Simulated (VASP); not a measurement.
# LaC2 (I4/mmm) in VASP: a series of runs

The runs below take LaC2 through single point, with r2SCAN.

Program: VASP 6.6.1. These are calculated values, not measurements. Logs are shortened: lines on timing, memory, paths and dates and some standing lists are left out, and cuts for length are marked.

## Step 1: The cell of the first run

Symmetry: I4/mmm, No. 139, tetragonal system. The conventional cell has a = 4.036 Å, b = 4.036 Å, c = 6.743 Å, α = 90.00°, β = 90.00°, γ = 90.00°. Within 3.6 Å of La (site symmetry 4/mmm) lie 10 C at 2.72 to 2.93 Å. Within 1.8 Å of C (site symmetry 4mm) lie 1 C at 1.31 Å.

## Step 2: Single point, r2SCAN

POSCAR

```
LaC2
1.0
   -2.0181136123      2.0181136123      3.3713885765
    2.0181136123     -2.0181136123      3.3713885765
    2.0181136123      2.0181136123     -3.3713885765
La C
1 2
Direct
    0.0000000000      0.0000000000      0.0000000000
    0.4030000000      0.4030000000      0.0000000000
    0.5970000000      0.5970000000      0.0000000000
```

INCAR.step1

```
SYSTEM = LaC2
PREC = Accurate ; ENCUT = 520
ISMEAR = -1 ; SIGMA = 0.1
LREAL = .FALSE. ; LASPH = .TRUE.
NELM = 100 ; NBANDS = 16
GGA = PE ; ALGO = Normal
EDIFF = 1E-4 ; LWAVE = .TRUE.
LCHARG = .FALSE.
```

INCAR.step2

```
SYSTEM = LaC2
PREC = Accurate ; ENCUT = 520
EDIFF = 1E-6 ; ISMEAR = -1
SIGMA = 0.1 ; LREAL = .FALSE.
LASPH = .TRUE. ; NELM = 100
ALGO = Normal ; ISIF = 2
LWAVE = .FALSE. ; LCHARG = .FALSE.
METAGGA = R2SCAN ; LMIXTAU = .TRUE.
NBANDS = 16 ; ISTART = 1
```

KPOINTS

```
Automatic mesh
0
G
  12 12 12
  0 0 0
```

Potentials or basis: VASP PAW PBE potentials, release 64 (La, C).

Command:

```sh
$ cat potpaw_PBE.64/La/POTCAR potpaw_PBE.64/C/POTCAR > POTCAR
$ cp INCAR.step1 INCAR
$ mpirun -np 1 vasp_std > vasp.out
$ cp INCAR.step2 INCAR
$ mpirun -np 1 vasp_std > vasp.out
```

OUTCAR:

```text
SYSTEM = LaC2
   PREC = Accurate
   ENCUT = 520
   EDIFF = 1E-6
   ISMEAR = -1
   LREAL = .FALSE.
   LASPH = .TRUE.
   NELM = 100
   ISIF = 2
   METAGGA = R2SCAN
   ISTART = 1

 ion  position               nearest neighbor table
   1  0.000  0.000  0.000-   2 2.72   3 2.72
   2  0.403  0.403  0.000-   3 1.31   1 2.72
   3  0.597  0.597  0.000-   2 1.31   1 2.72

  LATTYP: Found a body centered tetragonal cell.
 ALAT       =     4.0362272246
 C/A-ratio  =     1.6705643111

  Lattice vectors:

 A1 = (  -2.0181136123,   2.0181136123,   3.3713885765)
 A2 = (   2.0181136123,  -2.0181136123,   3.3713885765)
 A3 = (   2.0181136123,   2.0181136123,  -3.3713885765)

Analysis of symmetry for initial positions (statically):
=====================================================================
 Subroutine PRICEL returns:
 Original cell was already a primitive cell.

 Routine SETGRP: Setting up the symmetry group for a
 body centered tetragonal supercell.

 Subroutine GETGRP returns: Found 16 space group operations
 (whereof 16 operations were pure point group operations)
 out of a pool of 16 trial point group operations.

The static configuration has the point symmetry D_4h.

Analysis of symmetry for dynamics (positions and initial velocities):
=====================================================================
 Subroutine PRICEL returns:
 Original cell was already a primitive cell.

 Routine SETGRP: Setting up the symmetry group for a
 body centered tetragonal supercell.

 Subroutine GETGRP returns: Found 16 space group operations
 (whereof 16 operations were pure point group operations)
 out of a pool of 16 trial point group operations.

The dynamic configuration has the point symmetry D_4h.

 Subroutine INISYM returns: Found 16 space group operations
 (whereof 16 operations are pure point group operations),
 and found     1 'primitive' translations

----------------------------------------------------------------------------------------

                                     Primitive cell

  volume of cell :      54.9237

  direct lattice vectors                    reciprocal lattice vectors
    -2.018113612  2.018113612  3.371388576     0.000000000  0.247756121  0.148306844
     2.018113612 -2.018113612  3.371388576     0.247756121  0.000000000  0.148306844
     2.018113612  2.018113612 -3.371388576     0.247756121  0.247756121  0.000000000

  length of vectors
     4.417219265  4.417219265  4.417219265     0.288752516  0.288752516  0.350380066

  position of ions in fractional coordinates (direct lattice)
     0.000000000  0.000000000  0.000000000
     0.403000000  0.403000000  0.000000000
     0.597000000  0.597000000  0.000000000

  ion indices of the primitive-cell ions
   primitive index   ion index
                 1           1
                 2           2
                 3           3

----------------------------------------------------------------------------------------

 KPOINTS: Automatic mesh

Automatic generation of k-mesh.
 Grid dimensions read from file:
 generate k-points for:   12   12   12

 Generating k-lattice:

  Cartesian coordinates                     Fractional coordinates (reciprocal lattice)
     0.000000000  0.020646343  0.012358904     0.083333333  0.000000000  0.000000000
     0.020646343  0.000000000  0.012358904     0.000000000  0.083333333  0.000000000
     0.020646343  0.020646343  0.000000000     0.000000000  0.000000000  0.083333333

  Length of vectors
     0.024062710  0.024062710  0.029198339

  Shift w.r.t. Gamma in fractional coordinates (k-lattice)
     0.000000000  0.000000000  0.000000000

 Subroutine IBZKPT returns following result:
 ===========================================

 Found    163 irreducible k-points:

 Following reciprocal coordinates:
            Coordinates               Weight
  0.000000  0.000000  0.000000      1.000000
  0.083333  0.000000 -0.000000      8.000000
  0.166667 -0.000000  0.000000      8.000000
  0.250000  0.000000  0.000000      8.000000
  0.333333 -0.000000  0.000000      8.000000
  0.416667 -0.000000  0.000000      8.000000
[... 16 lines left out ...]
  0.500000  0.166667  0.000000     16.000000
 -0.416667  0.166667  0.000000     16.000000
 [... further k-points ...]
   k-points           NKPTS =    163   k-points in BZ     NKDIM =    163   number of bands    NBANDS=     16
   number of dos      NEDOS =    301   number of ions     NIONS =      3
   total plane-waves  NPLWV =  46656
   dimension x,y,z NGX =    36 NGY =   36 NGZ =   36
   dimension x,y,z NGXF=    72 NGYF=   72 NGZF=   72
   ions per type =               1   2
   NGX,Y,Z   is equivalent  to a cutoff of  13.55, 13.55, 13.55 a.u.
   NGXF,Y,Z  is equivalent  to a cutoff of  27.10, 27.10, 27.10 a.u.
 SYSTEM =  LaC2
   PREC   = accura    normal or accurate (medium, high low for compatibility)
   ISTART =      1    job   : 0-new  1-cont  2-samecut
   ICHARG =      0    charge: 1-file 2-atom 10-const
   ISPIN  =      1    spin polarized calculation?
   LNONCOLLINEAR =      F non collinear calculations
   LSORBIT =      F    spin-orbit coupling
   LASPH  =      T    aspherical Exc in radial PAW
   ENCUT  =  520.0 eV  38.22 Ry    6.18 a.u.   8.21  8.21  8.21*2*pi/ulx,y,z
   NELM   =    100;   NELMIN=  2; NELMDL=  0     # of ELM steps
   EDIFF  = 0.1E-05   stopping-criterion for ELM
   LREAL  =      F    real-space projection
   EDIFFG = 0.1E-04   stopping-criterion for IOM
   NSW    =      0    number of steps for IOM
   IBRION =     -1    ionic relax: 0-MD 1-quasi-New 2-CG
   NFREE  =      0    steps in history (QN), initial steepest desc. (CG)
   ISIF   =      2    stress and relaxation
   ISYM   =      2    0-nonsym 1-usesym 2-fastsym
   POTIM  = 0.5000    time-step for ionic-motion
   TEBEG  =    0.0;   TEEND  =   0.0 temperature during run
   PSTRESS=    0.0 pullay stress
   NELECT =      19.0000    total number of electrons
   NUPDOWN=      -1.0000    fix difference up-down
   EMIN   =  10.00;   EMAX   =-10.00  energy-range for DOS
   EFERMI =   0.00;   METHOD = LEGACY
   ISMEAR =    -1;   SIGMA  =   0.10  broadening in eV -4-tet -1-fermi 0-gaus
   EFERMI_NEDOS =   21; number of points for ismear=-14 and -15
   IALGO  =     38    algorithm
   IMIX   =      4    mixing-type and parameters
     AMIX     =   0.40;   BMIX     =  1.00
     AMIX_MAG =   1.60;   BMIX_MAG =  1.00
  volume/ion in A,a.u.               =      18.31       123.55
  Fermi-wavevector in a.u.,A,eV,Ry     =   1.149228  2.171725 17.969540  1.320724
  Thomas-Fermi vector in A             =   2.285898
   LORBIT       =      0    0 simple, 1 ext, 2 COOP (PROOUT), +10 PAW based schemes
   METAGGA = R2SCAN    functional components
   LHFCALC =     F    Hartree Fock is set to
   AEXX    =    0.0000 exact exchange contribution
   IVDW    =     0    specifies the selected vdW correction
   LEPSILON=     F    determine dielectric tensor
   LRPA    =     F    only Hartree local field effects (RPA)
 non-spin polarized calculation
  energy-cutoff  :      520.00
  volume of cell :       54.92
 maximum number of plane-waves:      1501
 NGX is ok and might be reduce to    36
   NGX = 17   NGY = 17   NGZ = 17

 number of electron      19.0000000 magnetization

 Free energy of the ion-electron system (eV)
  ---------------------------------------------------
  ext. energy  EPLUGINS =         0.00000000
  ---------------------------------------------------
  free energy    TOTEN  =       -50.56816470 eV

  energy without entropy =      -50.53189372  energy(sigma->0) =      -50.55002921

 E-fermi :   6.9313     XC(G=0): -10.4222

 val. band max:        6.9303822143   @ k =  -0.1667   0.1667   0.1667
 cond. band min:       6.9315214889   @ k =   0.2500   0.2500   0.1667
 fundamental gap:      0.0011392746
 Fermi energy:         6.9313196621

 k-point     1 :       0.0000    0.0000    0.0000
  band No.  band energies     occupation
      1     -27.2469      2.00000
      2     -10.3692      2.00000
      3     -10.3692      2.00000
      4     -10.1988      2.00000
      5      -8.8089      2.00000
      6       1.1840      2.00000
[... 8 lines left out ...]
     15       9.3671      0.00000
     16       9.3671      0.00000

 k-point     2 :       0.0833    0.0000   -0.0000
  band No.  band energies     occupation
      1     -27.2432      2.00000
      2     -10.4797      2.00000
      3     -10.3672      2.00000
      4     -10.2156      2.00000
      5      -8.6890      2.00000
      6       0.9596      2.00000
[... 8 lines left out ...]
     15       9.3504      0.00000
     16       9.3537      0.00000

 k-point     3 :       0.1667   -0.0000    0.0000
  band No.  band energies     occupation
      1     -27.2332      2.00000
      2     -10.7383      2.00000
      3     -10.3618      2.00000
      4     -10.2432      2.00000
      5      -8.4226      2.00000
      6       0.5982      2.00000
[... 8 lines left out ...]
     15       9.3413      0.00000
     16       9.3517      0.00000

 k-point     4 :       0.2500    0.0000    0.0000
  band No.  band energies     occupation
      1     -27.2195      2.00000
      2     -11.0212      2.00000
      3     -10.3542      2.00000
      4     -10.2746      2.00000
      5      -8.1345      2.00000
      6       0.2643      2.00000
[... 8 lines left out ...]
     15       9.3582      0.00000
     16       9.3622      0.00000

 k-point     5 :       0.3333   -0.0000    0.0000
  band No.  band energies     occupation
      1     -27.2058      2.00000
      2     -11.2578      2.00000
      3     -10.3466      2.00000
      4     -10.3044      2.00000
      5      -7.8930      2.00000
      6      -0.0014      2.00000
[... 8 lines left out ...]
     15       9.3663      0.00000
     16       9.3771      0.00000

 k-point     6 :       0.4167   -0.0000    0.0000
  band No.  band energies     occupation
      1     -27.1957      2.00000
      2     -11.4120      2.00000
      3     -10.3410      2.00000
      4     -10.3258      2.00000
      5      -7.7347      2.00000
      6      -0.1732      2.00000
[... 8 lines left out ...]
     15       9.3682      0.00000
     16       9.3922      0.00000

 k-point     7 :       0.5000    0.0000    0.0000
  band No.  band energies     occupation
      1     -27.1919      2.00000
      2     -11.4653      2.00000
      3     -10.3389      2.00000
      4     -10.3336      2.00000
      5      -7.6798      2.00000
      6      -0.2328      2.00000
[... 8 lines left out ...]
     15       9.3684      0.00000
     16       9.3987      0.00000

 k-point     8 :       0.0833    0.0833   -0.0000
  band No.  band energies     occupation
      1     -27.2383      2.00000
      2     -10.5604      2.00000
      3     -10.4011      2.00000
      4     -10.2395      2.00000
      5      -8.5717      2.00000
      6       0.6287      2.00000
[... 8 lines left out ...]
     15       9.3213      0.00000
     16       9.4055      0.00000

 k-point     9 :       0.1667    0.0833   -0.0000
  band No.  band energies     occupation
      1     -27.2276      2.00000
      2     -10.7855      2.00000
      3     -10.4139      2.00000
      4     -10.2637      2.00000
      5      -8.3429      2.00000
      6       0.3171      2.00000
[... 8 lines left out ...]
     15       9.3263      0.00000
     16       9.3851      0.00000
[... 172 lines left out ...]
 k-point    19 :       0.1667    0.1667    0.0000
  band No.  band energies     occupation
      1     -27.2170      2.00000
      2     -10.8901      2.00000
      3     -10.4912      2.00000
      4     -10.2857      2.00000
      5      -8.2064      2.00000
      6       0.0976      2.00000
[... 8 lines left out ...]
     15       9.3238      0.00000
     16       9.3882      0.00000

 k-point    20 :       0.2500    0.1667    0.0000
  band No.  band energies     occupation
      1     -27.2042      2.00000
      2     -11.0486      2.00000
      3     -10.5207      2.00000
      4     -10.3120      2.00000
      5      -8.0707      2.00000
      6      -0.0470      2.00000
[... 8 lines left out ...]
     15       9.3256      0.00000
     16       9.3789      0.00000

 k-point    21 :       0.3333    0.1667    0.0000
  band No.  band energies     occupation
      1     -27.1926      2.00000
      2     -11.2032      2.00000
      3     -10.5104      2.00000
      4     -10.3367      2.00000
      5      -7.9712      2.00000
      6      -0.1092      2.00000
[... 8 lines left out ...]
     15       9.3232      0.00000
     16       9.3709      0.00000

 k-point    22 :       0.4167    0.1667    0.0000
  band No.  band energies     occupation
      1     -27.1854      2.00000
      2     -11.3049      2.00000
      3     -10.4840      2.00000
      4     -10.3526      2.00000
      5      -7.9206      2.00000
      6      -0.0826      2.00000
[... 8 lines left out ...]
     15       9.3084      0.00000
     16       9.3774      0.00000

 k-point    23 :       0.5000    0.1667    0.0000
  band No.  band energies     occupation
      1     -27.1845      2.00000
      2     -11.3296      2.00000
      3     -10.4618      2.00000
      4     -10.3512      2.00000
      5      -7.9183      2.00000
      6       0.0361      2.00000
[... 8 lines left out ...]
     15       9.2979      0.00000
     16       9.3921      0.00000

 k-point    24 :      -0.4167    0.1667    0.0000
  band No.  band energies     occupation
      1     -27.1902      2.00000
      2     -11.2712      2.00000
      3     -10.4569      2.00000
      4     -10.3288      2.00000
      5      -7.9608      2.00000
      6       0.2424      2.00000
[... 8 lines left out ...]
     15       9.2859      0.00000
     16       9.4112      0.00000

 [... further k-points ...]
[... 5 lines left out ...]
  --------------------------------------------------------------------------------------
  -------------------------------------------------------------------------------------
  Total       -1.6379495     -1.6379495     -3.9084657      0.0000000     -0.0000000      0.0000000
  in kB      -47.7805403    -47.7805403   -114.0136541      0.0000000     -0.0000000      0.0000000
  external PRESSURE =     -69.8582449 kB  Pullay stress =       0.0000000 kB

 VOLUME and BASIS-vectors are now :
 -----------------------------------------------------------------------------
  energy-cutoff  :      520.00
  volume of cell :       54.92
      direct lattice vectors                 reciprocal lattice vectors
    -2.018113612  2.018113612  3.371388576     0.000000000  0.247756121  0.148306844
     2.018113612 -2.018113612  3.371388576     0.247756121  0.000000000  0.148306844
     2.018113612  2.018113612 -3.371388576     0.247756121  0.247756121  0.000000000

 POSITION                                       TOTAL-FORCE (eV/Angst)
 -----------------------------------------------------------------------------------
      0.00000      0.00000      0.00000         0.000000      0.000000      0.000000
      0.00000      0.00000      2.71734         0.000000      0.000000      0.837233
      0.00000      0.00000      4.02544        -0.000000     -0.000000     -0.837233
 -----------------------------------------------------------------------------------
    total drift:                               -0.000000     -0.000000      0.000000

  FREE ENERGIE OF THE ION-ELECTRON SYSTEM (eV)
  ---------------------------------------------------
  free  energy   TOTEN  =       -50.5681647040 eV

  energy  without entropy=      -50.5318937214  energy(sigma->0) =      -50.55002921
```

Run time: 15 min. Hardware: 1 thread of Intel Xeon Platinum 8259CL at 2.50GHz (Skylake/Cascade Lake), shared host; peak memory 0.35 GiB.

What came out:

| Property | Result |
| --- | --- |
| Free energy | -50.5682 eV |
| Pressure | -7.0 GPa |
| Largest force | 0.837 eV/Å |
| Band gap on the k mesh | zero (an odd number of electrons rules out a gap without spin polarisation) |

Forces on the atoms (eV/Å):
```
La   0.000  0.000  0.000
C    0.000  0.000  0.837
C    0.000  0.000 -0.837
```

Levels at points of the mesh, in eV from the Fermi level:
```
           k point  band 6  band 7  band 8  band 9  band 10  band 11  band 12  band 13  band 14  band 15
(0.00, 0.00, 0.00)   -5.75   -5.07   -3.54   -3.54    -0.11    -0.11     0.55     1.84     2.38     2.44
(0.50, 0.00, 0.00)   -7.16   -5.17   -4.77   -2.83     1.02     1.47     1.95     2.31     2.33     2.44
(0.50, 0.50, 0.00)   -5.94   -4.07   -3.84   -3.52    -2.13     2.08     2.12     2.15     2.29     2.35
(0.50, 0.50, 0.50)   -6.38   -3.77   -3.77   -3.10    -0.60     2.20     2.21     2.24     2.26     2.26
```

Caveat: the stress differs along the axes, from -11 to -5 GPa; the PAW data sets were made with another functional, which shifts forces and pressure a little; spin-orbit coupling is left out, which moves the levels of the heavy elements; an odd number of electrons without spin polarisation forces a metal; a magnetic or distorted state may lie lower.

(Part 1 of 2 ends here.)
